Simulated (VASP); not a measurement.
# MgCd3 (Fm-3m) in VASP: notebook

The runs below take MgCd3 through single point, with PBEsol.

Everything below comes from runs of VASP 6.6.1. Logs are shortened: lines on timing, memory, paths and dates and some standing lists are left out, and cuts for length are marked.

**1. Starting point**

The structure is cubic, space group Fm-3m (No. 225). The conventional cell has a = 7.081 Å, b = 7.081 Å, c = 7.081 Å, α = 90.00°, β = 90.00°, γ = 90.00°. Around Mg (site symmetry m-3m) lie 8 Cd at 3.07 Å. Cd (site symmetry m-3m) has 8 Cd at 3.07 Å as nearest neighbours. Cd (site symmetry -43m) is surrounded by 4 Mg at 3.07 Å and 4 Cd at 3.07 Å.

The cell comes from a database or a generator and needn't be the stable form of this composition.

**2. Single point, PBEsol**

Contents of INCAR:

```
PREC = Accurate ; ENCUT = 520
EDIFF = 1E-6 ; ISMEAR = 1
SIGMA = 0.15 ; LREAL = False
LASPH = True ; NELM = 100
ALGO = Normal ; ISIF = 2
LWAVE = False ; LCHARG = False
GGA = PS ; NBANDS = 27
```

Contents of KPOINTS:

```
Automatic mesh
0
Gamma
  6 6 6
```

Contents of POSCAR:

```
MgCd3
1.0
    0.0000000000      3.5403250000      3.5403250000
    3.5403250000      0.0000000000      3.5403250000
    3.5403250000      3.5403250000      0.0000000000
Mg Cd
1 3
Direct
    0.5000000000      0.5000000000      0.5000000000
    0.0000000000      0.0000000000      0.0000000000
    0.2500000000      0.2500000000      0.2500000000
    0.7500000000      0.7500000000      0.7500000000
```

Potentials or basis: VASP PAW PBE potentials, release 64 (Mg, Cd).

Started as:

```sh
cat potpaw_PBE.64/Mg/POTCAR potpaw_PBE.64/Cd/POTCAR > POTCAR
mpirun -np 1 vasp_std > vasp.out
```

OUTCAR:

```text
PREC = Accurate
   ENCUT = 520
   EDIFF = 1E-6
   ISMEAR = 1
   LREAL = False
   LASPH = True
   NELM = 100
   ISIF = 2
   GGA = PS

 ion  position               nearest neighbor table
   1  0.500  0.500  0.500-   3 3.07   3 3.07   3 3.07   3 3.07   4 3.07   4 3.07   4 3.07   4 3.07
                             2 3.54   2 3.54   2 3.54   2 3.54   2 3.54   2 3.54
   2  0.000  0.000  0.000-   4 3.07   4 3.07   4 3.07   3 3.07   4 3.07   3 3.07   3 3.07   3 3.07
                             1 3.54   1 3.54   1 3.54   1 3.54   1 3.54   1 3.54
   3  0.250  0.250  0.250-   2 3.07   2 3.07   2 3.07   1 3.07   2 3.07   1 3.07   1 3.07   1 3.07
                             4 3.54   4 3.54   4 3.54   4 3.54   4 3.54   4 3.54
   4  0.750  0.750  0.750-   1 3.07   1 3.07   1 3.07   1 3.07   2 3.07   2 3.07   2 3.07   2 3.07
                             3 3.54   3 3.54   3 3.54   3 3.54   3 3.54   3 3.54

  LATTYP: Found a face centered cubic cell.
 ALAT       =     7.0806500000

  Lattice vectors:

 A1 = (   0.0000000000,   3.5403250000,   3.5403250000)
 A2 = (   3.5403250000,   0.0000000000,   3.5403250000)
 A3 = (   3.5403250000,   3.5403250000,   0.0000000000)

Analysis of symmetry for initial positions (statically):
=====================================================================
 Subroutine PRICEL returns:
 Original cell was already a primitive cell.

 Routine SETGRP: Setting up the symmetry group for a
 face centered cubic supercell.

 Subroutine GETGRP returns: Found 48 space group operations
 (whereof 48 operations were pure point group operations)
 out of a pool of 48 trial point group operations.

The static configuration has the point symmetry O_h .

Analysis of symmetry for dynamics (positions and initial velocities):
=====================================================================
 Subroutine PRICEL returns:
 Original cell was already a primitive cell.

 Routine SETGRP: Setting up the symmetry group for a
 face centered cubic supercell.

 Subroutine GETGRP returns: Found 48 space group operations
 (whereof 48 operations were pure point group operations)
 out of a pool of 48 trial point group operations.

The dynamic configuration has the point symmetry O_h .

 Subroutine INISYM returns: Found 48 space group operations
 (whereof 48 operations are pure point group operations),
 and found     1 'primitive' translations

----------------------------------------------------------------------------------------

                                     Primitive cell

  volume of cell :      88.7482

  direct lattice vectors                    reciprocal lattice vectors
     0.000000000  3.540325000  3.540325000    -0.141229972  0.141229972  0.141229972
     3.540325000  0.000000000  3.540325000     0.141229972 -0.141229972  0.141229972
     3.540325000  3.540325000  0.000000000     0.141229972  0.141229972 -0.141229972

  length of vectors
     5.006775630  5.006775630  5.006775630     0.244617487  0.244617487  0.244617487

  position of ions in fractional coordinates (direct lattice)
     0.500000000  0.500000000  0.500000000
     0.000000000  0.000000000  0.000000000
     0.250000000  0.250000000  0.250000000
     0.750000000  0.750000000  0.750000000

  ion indices of the primitive-cell ions
   primitive index   ion index
                 1           1
                 2           2
                 3           3
                 4           4

----------------------------------------------------------------------------------------

 KPOINTS: Automatic mesh

Automatic generation of k-mesh.
 Grid dimensions read from file:
 generate k-points for:    6    6    6

 Generating k-lattice:

  Cartesian coordinates                     Fractional coordinates (reciprocal lattice)
    -0.023538329  0.023538329  0.023538329     0.166666667  0.000000000  0.000000000
     0.023538329 -0.023538329  0.023538329     0.000000000  0.166666667  0.000000000
     0.023538329  0.023538329 -0.023538329     0.000000000  0.000000000  0.166666667

  Length of vectors
     0.040769581  0.040769581  0.040769581

  Shift w.r.t. Gamma in fractional coordinates (k-lattice)
     0.000000000  0.000000000  0.000000000

 Subroutine IBZKPT returns following result:
 ===========================================

 Found     16 irreducible k-points:

 Following reciprocal coordinates:
            Coordinates               Weight
  0.000000  0.000000  0.000000      1.000000
  0.166667  0.000000  0.000000      8.000000
  0.333333  0.000000  0.000000      8.000000
  0.500000  0.000000  0.000000      4.000000
  0.166667  0.166667  0.000000      6.000000
  0.333333  0.166667  0.000000     24.000000
[... 8 lines left out ...]
 -0.333333  0.333333  0.166667     24.000000
 -0.333333  0.500000  0.166667     12.000000
   k-points           NKPTS =     16   k-points in BZ     NKDIM =     16   number of bands    NBANDS=     27
   number of dos      NEDOS =    301   number of ions     NIONS =      4
   total plane-waves  NPLWV =  64000
   dimension x,y,z NGX =    40 NGY =   40 NGZ =   40
   dimension x,y,z NGXF=    80 NGYF=   80 NGZF=   80
   ions per type =               1   3
   NGX,Y,Z   is equivalent  to a cutoff of  13.28, 13.28, 13.28 a.u.
   NGXF,Y,Z  is equivalent  to a cutoff of  26.56, 26.56, 26.56 a.u.
 SYSTEM =  unknown system
   PREC   = accura    normal or accurate (medium, high low for compatibility)
   ISTART =      0    job   : 0-new  1-cont  2-samecut
   ICHARG =      2    charge: 1-file 2-atom 10-const
   ISPIN  =      1    spin polarized calculation?
   LNONCOLLINEAR =      F non collinear calculations
   LSORBIT =      F    spin-orbit coupling
   LASPH  =      T    aspherical Exc in radial PAW
   ENCUT  =  520.0 eV  38.22 Ry    6.18 a.u.   9.31  9.31  9.31*2*pi/ulx,y,z
   NELM   =    100;   NELMIN=  2; NELMDL= -5     # of ELM steps
   EDIFF  = 0.1E-05   stopping-criterion for ELM
   LREAL  =      F    real-space projection
   EDIFFG = 0.1E-04   stopping-criterion for IOM
   NSW    =      0    number of steps for IOM
   IBRION =     -1    ionic relax: 0-MD 1-quasi-New 2-CG
   NFREE  =      0    steps in history (QN), initial steepest desc. (CG)
   ISIF   =      2    stress and relaxation
   ISYM   =      2    0-nonsym 1-usesym 2-fastsym
   POTIM  = 0.5000    time-step for ionic-motion
   TEBEG  =    0.0;   TEEND  =   0.0 temperature during run
   PSTRESS=    0.0 pullay stress
   NELECT =      38.0000    total number of electrons
   NUPDOWN=      -1.0000    fix difference up-down
   EMIN   =  10.00;   EMAX   =-10.00  energy-range for DOS
   EFERMI =   0.00;   METHOD = LEGACY
   ISMEAR =     1;   SIGMA  =   0.15  broadening in eV -4-tet -1-fermi 0-gaus
   EFERMI_NEDOS =   21; number of points for ismear=-14 and -15
   IALGO  =     38    algorithm
   IMIX   =      4    mixing-type and parameters
     AMIX     =   0.40;   BMIX     =  1.00
     AMIX_MAG =   1.60;   BMIX_MAG =  1.00
  volume/ion in A,a.u.               =      22.19       149.73
  Fermi-wavevector in a.u.,A,eV,Ry     =   1.233908  2.331749 20.715275  1.522530
  Thomas-Fermi vector in A             =   2.368620
   LORBIT       =      0    0 simple, 1 ext, 2 COOP (PROOUT), +10 PAW based schemes
   GGA     = PS    functional components
   LHFCALC =     F    Hartree Fock is set to
   AEXX    =    0.0000 exact exchange contribution
   IVDW    =     0    specifies the selected vdW correction
   LEPSILON=     F    determine dielectric tensor
   LRPA    =     F    only Hartree local field effects (RPA)
 non-spin polarized calculation
 Methfessel and Paxton  Order N= 1 SIGMA  =   0.15
  energy-cutoff  :      520.00
  volume of cell :       88.75
 maximum number of plane-waves:      2421
 NGX is ok and might be reduce to    40
   NGX = 19   NGY = 19   NGZ = 19

 number of electron      38.0000002 magnetization

 Free energy of the ion-electron system (eV)
  ---------------------------------------------------
  ext. energy  EPLUGINS =         0.00000000
  ---------------------------------------------------
  free energy    TOTEN  =        -5.36813564 eV

  energy without entropy =       -5.35798122  energy(sigma->0) =       -5.36475083

 E-fermi :   2.6542     XC(G=0): -10.4661

 val. band max:        2.6405188186   @ k =   0.3333   0.1667   0.0000
 cond. band min:       2.7092325220   @ k =   0.3333   0.3333   0.0000
 fundamental gap:      0.0687137035
 Fermi energy:         2.6542129358

 k-point     1 :       0.0000    0.0000    0.0000
  band No.  band energies     occupation
      1      -6.6842      2.00000
      2      -6.6842      2.00000
      3      -6.4371      2.00000
      4      -6.4371      2.00000
      5      -6.4371      2.00000
      6      -6.4045      2.00000
[... 19 lines left out ...]
     26       6.1895      0.00000
     27       6.1895      0.00000

 k-point     2 :       0.1667    0.0000    0.0000
  band No.  band energies     occupation
      1      -6.6395      2.00000
      2      -6.6395      2.00000
      3      -6.5528      2.00000
      4      -6.5044      2.00000
      5      -6.5044      2.00000
      6      -6.3209      2.00000
[... 19 lines left out ...]
     26       6.0626      0.00000
     27       7.9377      0.00000

 k-point     3 :       0.3333    0.0000    0.0000
  band No.  band energies     occupation
      1      -6.5721      2.00000
      2      -6.5721      2.00000
      3      -6.5720      2.00000
      4      -6.5094      2.00000
      5      -6.5094      2.00000
      6      -6.2292      2.00000
[... 19 lines left out ...]
     26       7.7990      0.00000
     27      11.5311      0.00000

 k-point     4 :       0.5000    0.0000    0.0000
  band No.  band energies     occupation
      1      -6.5896      2.00000
      2      -6.5896      2.00000
      3      -6.5249      2.00000
      4      -6.4173      2.00000
      5      -6.4173      2.00000
      6      -6.2280      2.00000
[... 19 lines left out ...]
     26       9.6526      0.00000
     27       9.8449      0.00000
[... 276 lines left out ...]
      4      -6.5427      2.00000
      5      -6.4458      2.00000
      6      -6.2690      2.00000
[... 19 lines left out ...]
     26       9.3643      0.00000
     27      10.5193      0.00000

 k-point    15 :      -0.3333    0.3333    0.1667
  band No.  band energies     occupation
      1      -6.6256      2.00000
      2      -6.6041      2.00000
      3      -6.5560      2.00000
      4      -6.5140      2.00000
      5      -6.4246      2.00000
      6      -6.2752      2.00000
[... 19 lines left out ...]
     26      10.2758      0.00000
     27      10.7877      0.00000

 k-point    16 :      -0.3333    0.5000    0.1667
  band No.  band energies     occupation
      1      -6.6171      2.00000
      2      -6.6130      2.00000
      3      -6.6101      2.00000
      4      -6.5768      2.00000
      5      -6.3576      2.00000
      6      -6.2908      2.00000
[... 19 lines left out ...]
     26      11.3103      0.00000
     27      11.3497      0.00000

------------------------ aborting loop because EDIFF is reached ----------------------------------------

  FORCE on cell =-STRESS in cart. coord.  units (eV):
  Direction    XX          YY          ZZ          XY          YZ          ZX
  --------------------------------------------------------------------------------------
  -------------------------------------------------------------------------------------
  Total       -1.3946908     -1.3946908     -1.3946908      0.0000000      0.0000000      0.0000000
  in kB      -25.1784586    -25.1784586    -25.1784586      0.0000000      0.0000000      0.0000000
  external PRESSURE =     -25.1784586 kB  Pullay stress =       0.0000000 kB

 VOLUME and BASIS-vectors are now :
 -----------------------------------------------------------------------------
  energy-cutoff  :      520.00
  volume of cell :       88.75
      direct lattice vectors                 reciprocal lattice vectors
     0.000000000  3.540325000  3.540325000    -0.141229972  0.141229972  0.141229972
     3.540325000  0.000000000  3.540325000     0.141229972 -0.141229972  0.141229972
     3.540325000  3.540325000  0.000000000     0.141229972  0.141229972 -0.141229972

 POSITION                                       TOTAL-FORCE (eV/Angst)
 -----------------------------------------------------------------------------------
      3.54033      3.54033      3.54033         0.000000      0.000000     -0.000000
      0.00000      0.00000      0.00000         0.000000      0.000000     -0.000000
      1.77016      1.77016      1.77016        -0.000000     -0.000000     -0.000000
      5.31049      5.31049      5.31049         0.000000      0.000000      0.000000
 -----------------------------------------------------------------------------------
    total drift:                               -0.000000     -0.000000      0.000000

  FREE ENERGIE OF THE ION-ELECTRON SYSTEM (eV)
  ---------------------------------------------------
  free  energy   TOTEN  =        -5.3681356413 eV

  energy  without entropy=       -5.3579812214  energy(sigma->0) =       -5.36475083
```

It took 34 s on 1 thread of Intel Xeon Platinum 8488C (Sapphire Rapids), shared host; peak memory 0.24 GiB.

What came out:

```yaml
Free_energy: -5.3681 eV
Pressure: -2.5 GPa
Band_gap_on_the_k_mesh: none (metal or under the smearing width)
```

Levels at points of the mesh, in eV from the Fermi level:
```csv
k point,band 16,band 17,band 18,band 19,band 20,band 21,band 22,band 23
"(0.00, 0.00, 0.00)",-8.38,1.07,1.54,1.54,1.54,1.90,2.39,2.39
"(0.50, 0.00, 0.00)",-5.82,-5.65,0.65,0.65,0.83,1.25,1.32,1.32
"(0.50, 0.50, 0.00)",-4.99,-4.84,-1.96,-1.96,-1.47,-0.21,6.84,6.84
```

Caveat: the PAW data sets were made with another functional, which shifts forces and pressure a little.

**3. Single point, PBEsol**

Contents of INCAR:

```
SYSTEM = MgCd3
ALGO = Normal
EDIFF = 1E-6
ENCUT = 520
GGA = PS
ISIF = 2
ISMEAR = 1
LASPH = .True.
LCHARG = .True.
LELF = .True.
LREAL = .False.
LVHAR = .True.
LWAVE = .False.
NBANDS = 27
NELM = 60
PREC = Accurate
SIGMA = 0.15
```

Contents of KPOINTS:

```
k-points
0
Gamma
  6 6 6
  0 0 0
```

POSCAR is that of step 2.

Potentials or basis: VASP PAW PBE potentials, release 64 (Mg, Cd).

Started as:

```sh
cat potpaw_PBE.64/Mg/POTCAR potpaw_PBE.64/Cd/POTCAR > POTCAR
mpirun -np 1 vasp_std > vasp.out
```

Run time: 34 s. Hardware: 1 thread of Intel Xeon Platinum 8488C (Sapphire Rapids), shared host; peak memory 0.24 GiB.

The run converged. Its results:

* Free energy: -5.3681 eV
* Pressure: -2.5 GPa
* Band gap on the k mesh: none (metal or under the smearing width)

Levels at points of the mesh, in eV from the Fermi level:
```tsv
k point	band 17	band 18	band 19	band 20	band 21	band 22
(0.00, 0.00, 0.00)	1.07	1.54	1.54	1.54	1.90	2.39
(0.50, 0.00, 0.00)	-5.65	0.65	0.65	0.83	1.25	1.32
(0.50, 0.50, 0.00)	-4.84	-1.96	-1.96	-1.47	-0.21	6.84
```

Caveat: the PAW data sets were made with another functional, which shifts forces and pressure a little.
